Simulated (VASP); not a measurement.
# Pt (C2/m) in VASP: single point with r2SCAN

Aim: the single point of Pt with r2SCAN.

Everything below comes from runs of VASP 6.6.1. Logs are shortened: lines on timing, memory, paths and dates and some standing lists are left out, and cuts for length are marked.

### 1 The cell of the first run

The typed cell holds 2 atoms: a = 2.711 Å, b = 2.742 Å, c = 4.791 Å, α = 90.04°, β = 90.00°, γ = 119.63°.

### 2 Single point, r2SCAN (all atoms moved at random, sigma 0.25 Å a component, then relaxed in part)

Contents of POSCAR:

```
Pt
1.0
    2.7108820356      0.0000050152     -0.0000121852
   -1.3554366745      2.3833668853     -0.0009441344
   -0.0000212467     -0.0019131854      4.7906498492
Pt
2
Direct
    0.7499804496      0.4999618641      0.7499977108
    0.2500195504      0.5000381359      0.2500022892
```

Contents of INCAR.step1:

```
SYSTEM = Pt
ALGO = Normal
EDIFF = 1E-4
ENCUT = 520
GGA = PE
ISMEAR = 0
LASPH = .True.
LCHARG = .False.
LREAL = .False.
LWAVE = .True.
NBANDS = 17
NELM = 60
PREC = Accurate
SIGMA = 0.15
```

Contents of INCAR.step2:

```
SYSTEM = Pt
ALGO = Normal
EDIFF = 1E-6
ENCUT = 520
ISIF = 2
ISMEAR = 0
ISTART = 1
LASPH = .True.
LCHARG = .True.
LELF = .True.
LMIXTAU = .True.
LREAL = .False.
LVHAR = .True.
LWAVE = .False.
METAGGA = R2SCAN
NBANDS = 17
NELM = 60
PREC = Accurate
SIGMA = 0.15
```

Contents of KPOINTS:

```
k-points
0
Gamma
  12 12 8
  0 0 0
```

Potentials or basis: VASP PAW PBE potentials, release 64 (Pt).

Launch:

```console
> cat potpaw_PBE.64/Pt/POTCAR > POTCAR
> cp INCAR.step1 INCAR
> mpirun -np 1 vasp_std > vasp.out
> cp INCAR.step2 INCAR
> mpirun -np 1 vasp_std > vasp.out
```

OUTCAR:

```text
SYSTEM = Pt
   EDIFF = 1E-6
   ENCUT = 520
   ISIF = 2
   ISMEAR = 0
   ISTART = 1
   LASPH = .True.
   LREAL = .False.
   METAGGA = R2SCAN
   NELM = 60
   PREC = Accurate

 ion  position               nearest neighbor table
   1  0.750  0.500  0.750-   2 2.75   2 2.75   2 2.75   2 2.75   2 3.38   2 3.38   2 3.38   2 3.38

   2  0.250  0.500  0.250-   1 2.75   1 2.75   1 2.75   1 2.75   1 3.38   1 3.38   1 3.38   1 3.38

  LATTYP: Found a base centered monoclinic cell.
 ALAT       =     4.7667391647
 B/A-ratio  =     0.5687078613
 C/A-ratio  =     1.0050162314
 COS(beta)  =    -0.0007980487

  Lattice vectors:

 A1 = (   1.3554453611,   2.3833719005,  -0.0009563196)
 A2 = (  -1.3554366745,   2.3833668853,  -0.0009441344)
 A3 = (  -0.0000212467,  -0.0019131854,   4.7906498492)

Analysis of symmetry for initial positions (statically):
=====================================================================
 Subroutine PRICEL returns:
 Original cell was already a primitive cell.

 Routine SETGRP: Setting up the symmetry group for a
 base centered monoclinic supercell.

 Subroutine GETGRP returns: Found  4 space group operations
 (whereof  4 operations were pure point group operations)
 out of a pool of  4 trial point group operations.

The static configuration has the point symmetry C_2h.

Analysis of symmetry for dynamics (positions and initial velocities):
=====================================================================
 Subroutine PRICEL returns:
 Original cell was already a primitive cell.

 Routine SETGRP: Setting up the symmetry group for a
 base centered monoclinic supercell.

 Subroutine GETGRP returns: Found  4 space group operations
 (whereof  4 operations were pure point group operations)
 out of a pool of  4 trial point group operations.

The dynamic configuration has the point symmetry C_2h.

 Subroutine INISYM returns: Found  4 space group operations
 (whereof  4 operations are pure point group operations),
 and found     1 'primitive' translations

----------------------------------------------------------------------------------------

                                     Primitive cell

  volume of cell :      30.9525

  direct lattice vectors                    reciprocal lattice vectors
     2.710882036  0.000005015 -0.000012185     0.368883240  0.209786398  0.000085416
    -1.355436674  2.383366885 -0.000944134    -0.000000775  0.419574138  0.000167560
    -0.000021247 -0.001913185  4.790649849     0.000000938  0.000083223  0.208739981

  length of vectors
     2.710882036  2.741832814  4.790650231     0.424364448  0.419574172  0.208739998

  position of ions in fractional coordinates (direct lattice)
     0.749980450  0.499961864  0.749997711
     0.250019550  0.500038136  0.250002289

  ion indices of the primitive-cell ions
   primitive index   ion index
                 1           1
                 2           2

----------------------------------------------------------------------------------------

 KPOINTS: k-points

Automatic generation of k-mesh.
 Grid dimensions read from file:
 generate k-points for:   12   12    8

 Generating k-lattice:

  Cartesian coordinates                     Fractional coordinates (reciprocal lattice)
     0.030740270  0.017482200  0.000007118     0.083333333  0.000000000  0.000000000
    -0.000000065  0.034964512  0.000013963     0.000000000  0.083333333  0.000000000
     0.000000117  0.000010403  0.026092498     0.000000000  0.000000000  0.125000000

  Length of vectors
     0.035363704  0.034964514  0.026092500

  Shift w.r.t. Gamma in fractional coordinates (k-lattice)
     0.000000000  0.000000000  0.000000000

 Subroutine IBZKPT returns following result:
 ===========================================

 Found    320 irreducible k-points:

 Following reciprocal coordinates:
            Coordinates               Weight
  0.000000  0.000000  0.000000      1.000000
  0.083333 -0.000000 -0.000000      4.000000
  0.166667 -0.000000  0.000000      4.000000
  0.250000  0.000000 -0.000000      4.000000
  0.333333 -0.000000 -0.000000      4.000000
  0.416667  0.000000 -0.000000      4.000000
[... 16 lines left out ...]
  0.333333  0.166667 -0.000000      4.000000
  0.416667  0.166667  0.000000      4.000000
 [... further k-points ...]
   k-points           NKPTS =    320   k-points in BZ     NKDIM =    320   number of bands    NBANDS=     17
   number of dos      NEDOS =    301   number of ions     NIONS =      2
   total plane-waves  NPLWV =  14400
   dimension x,y,z NGX =    20 NGY =   20 NGZ =   36
   dimension x,y,z NGXF=    40 NGYF=   40 NGZF=   72
   ions per type =               2
   NGX,Y,Z   is equivalent  to a cutoff of  12.27, 12.13, 12.49 a.u.
   NGXF,Y,Z  is equivalent  to a cutoff of  24.53, 24.25, 24.99 a.u.
 SYSTEM =  Pt
   PREC   = accura    normal or accurate (medium, high low for compatibility)
   ISTART =      1    job   : 0-new  1-cont  2-samecut
   ICHARG =      0    charge: 1-file 2-atom 10-const
   ISPIN  =      1    spin polarized calculation?
   LNONCOLLINEAR =      F non collinear calculations
   LSORBIT =      F    spin-orbit coupling
   LASPH  =      T    aspherical Exc in radial PAW
   ENCUT  =  520.0 eV  38.22 Ry    6.18 a.u.   5.04  5.10  8.91*2*pi/ulx,y,z
   NELM   =     60;   NELMIN=  2; NELMDL=  0     # of ELM steps
   EDIFF  = 0.1E-05   stopping-criterion for ELM
   LREAL  =      F    real-space projection
   EDIFFG = 0.1E-04   stopping-criterion for IOM
   NSW    =      0    number of steps for IOM
   IBRION =     -1    ionic relax: 0-MD 1-quasi-New 2-CG
   NFREE  =      0    steps in history (QN), initial steepest desc. (CG)
   ISIF   =      2    stress and relaxation
   ISYM   =      2    0-nonsym 1-usesym 2-fastsym
   POTIM  = 0.5000    time-step for ionic-motion
   TEBEG  =    0.0;   TEEND  =   0.0 temperature during run
   PSTRESS=    0.0 pullay stress
   NELECT =      20.0000    total number of electrons
   NUPDOWN=      -1.0000    fix difference up-down
   EMIN   =  10.00;   EMAX   =-10.00  energy-range for DOS
   EFERMI =   0.00;   METHOD = LEGACY
   ISMEAR =     0;   SIGMA  =   0.15  broadening in eV -4-tet -1-fermi 0-gaus
   EFERMI_NEDOS =   21; number of points for ismear=-14 and -15
   IALGO  =     38    algorithm
   IMIX   =      4    mixing-type and parameters
     AMIX     =   0.40;   BMIX     =  1.00
     AMIX_MAG =   1.60;   BMIX_MAG =  1.00
  volume/ion in A,a.u.               =      15.48       104.44
  Fermi-wavevector in a.u.,A,eV,Ry     =   1.415314  2.674555 27.254006  2.003113
  Thomas-Fermi vector in A             =   2.536765
   LORBIT       =      0    0 simple, 1 ext, 2 COOP (PROOUT), +10 PAW based schemes
   METAGGA = R2SCAN    functional components
   LHFCALC =     F    Hartree Fock is set to
   AEXX    =    0.0000 exact exchange contribution
   IVDW    =     0    specifies the selected vdW correction
   LEPSILON=     F    determine dielectric tensor
   LRPA    =     F    only Hartree local field effects (RPA)
 non-spin polarized calculation
 Gauss-broadening in eV      SIGMA  =   0.15
  energy-cutoff  :      520.00
  volume of cell :       30.95
 maximum number of plane-waves:       847
   NGX = 11   NGY = 11   NGZ = 17

 number of electron      20.0000013 magnetization

 Free energy of the ion-electron system (eV)
  ---------------------------------------------------
  ext. energy  EPLUGINS =         0.00000000
  ---------------------------------------------------
  free energy    TOTEN  =      -103.03173513 eV

  energy without entropy =     -103.00761590  energy(sigma->0) =     -103.01967552

 E-fermi :  10.5249     XC(G=0): -14.4177

 val. band max:       10.5204807675   @ k =   0.0000  -0.3333   0.3750
 cond. band min:      10.5287394823   @ k =   0.5000   0.1667   0.3750
 fundamental gap:      0.0082587149
 Fermi energy:        10.5248888652

 k-point     1 :       0.0000    0.0000    0.0000
  band No.  band energies     occupation
      1       0.3427      2.00000
      2       2.9602      2.00000
      3       5.4702      2.00000
      4       6.7939      2.00000
      5       7.0713      2.00000
      6       7.1843      2.00000
[... 9 lines left out ...]
     16      26.9575      0.00000
     17      31.3448      0.00000

 k-point     2 :       0.0833   -0.0000   -0.0000
  band No.  band energies     occupation
      1       0.6184      2.00000
      2       3.2338      2.00000
      3       5.5648      2.00000
      4       6.6559      2.00000
      5       7.2320      2.00000
      6       7.3024      2.00000
[... 9 lines left out ...]
     16      27.3511      0.00000
     17      30.4487      0.00000

 k-point     3 :       0.1667   -0.0000    0.0000
  band No.  band energies     occupation
      1       1.4003      2.00000
      2       3.9780      2.00000
      3       5.7097      2.00000
      4       6.2321      2.00000
      5       7.1470      2.00000
      6       7.2361      2.00000
[... 9 lines left out ...]
     16      28.6711      0.00000
     17      29.2402      0.00000

 k-point     4 :       0.2500    0.0000   -0.0000
  band No.  band energies     occupation
      1       2.5202      2.00000
      2       4.7422      2.00000
      3       5.6224      2.00000
      4       6.0063      2.00000
      5       6.3489      2.00000
      6       6.6043      2.00000
[... 9 lines left out ...]
     16      28.5452      0.00000
     17      29.2531      0.00000
[... 343 lines left out ...]
      1       4.1779      2.00000
      2       5.2569      2.00000
      3       5.2652      2.00000
      4       5.4599      2.00000
      5       6.0136      2.00000
      6       6.1232      2.00000
[... 9 lines left out ...]
     16      26.9099      0.00000
     17      27.7819      0.00000

 k-point    23 :       0.3333    0.1667   -0.0000
  band No.  band energies     occupation
      1       4.7862      2.00000
      2       5.1956      2.00000
      3       5.3386      2.00000
      4       5.5914      2.00000
      5       5.6387      2.00000
      6       6.7503      2.00000
[... 9 lines left out ...]
     16      24.6909      0.00000
     17      25.1162      0.00000

 k-point    24 :       0.4167    0.1667    0.0000
  band No.  band energies     occupation
      1       4.7316      2.00000
      2       5.0041      2.00000
      3       5.3477      2.00000
      4       5.6297      2.00000
      5       6.4385      2.00000
      6       7.0063      2.00000
[... 9 lines left out ...]
     16      23.2118      0.00000
     17      23.3873      0.00000

 [... further k-points ...]
[... 5 lines left out ...]
  --------------------------------------------------------------------------------------
  -------------------------------------------------------------------------------------
  Total        0.1508920      0.1175580      0.1077498      0.0000005      0.0003773     -0.0000012
  in kB        7.8105285      6.0850819      5.5773857      0.0000254      0.0195295     -0.0000598
  external PRESSURE =       6.4909987 kB  Pullay stress =       0.0000000 kB

 VOLUME and BASIS-vectors are now :
 -----------------------------------------------------------------------------
  energy-cutoff  :      520.00
  volume of cell :       30.95
      direct lattice vectors                 reciprocal lattice vectors
     2.710882036  0.000005015 -0.000012185     0.368883240  0.209786398  0.000085416
    -1.355436674  2.383366885 -0.000944134    -0.000000775  0.419574138  0.000167560
    -0.000021247 -0.001913185  4.790649849     0.000000938  0.000083223  0.208739981

 POSITION                                       TOTAL-FORCE (eV/Angst)
 -----------------------------------------------------------------------------------
      1.35543      1.19016      3.59250        -0.000000      0.000197      0.000266
     -0.00000      1.19130      1.19720         0.000000     -0.000197     -0.000266
 -----------------------------------------------------------------------------------
    total drift:                               -0.000000      0.000000     -0.000000

  FREE ENERGIE OF THE ION-ELECTRON SYSTEM (eV)
  ---------------------------------------------------
  free  energy   TOTEN  =      -103.0317351312 eV

  energy  without entropy=     -103.0076159019  energy(sigma->0) =     -103.01967552
```

It took 8.2 min on 1 thread of Oxide Virtual Turin-like, shared host; peak memory 0.22 GiB.

What came out:

```yaml
Free_energy: -103.0317 eV
Pressure: 0.6 GPa
Band_gap_on_the_k_mesh: zero (band 10 reaches 11.17 eV, above the bottom of band 11 at 9.09 eV)
```

Caveat: the cell differs from its parent crystal (all atoms moved at random, sigma 0.25 Å a component, then relaxed in part); the PAW data sets were made with another functional, which shifts forces and pressure a little; spin-orbit coupling is left out, which moves the levels of the heavy elements.
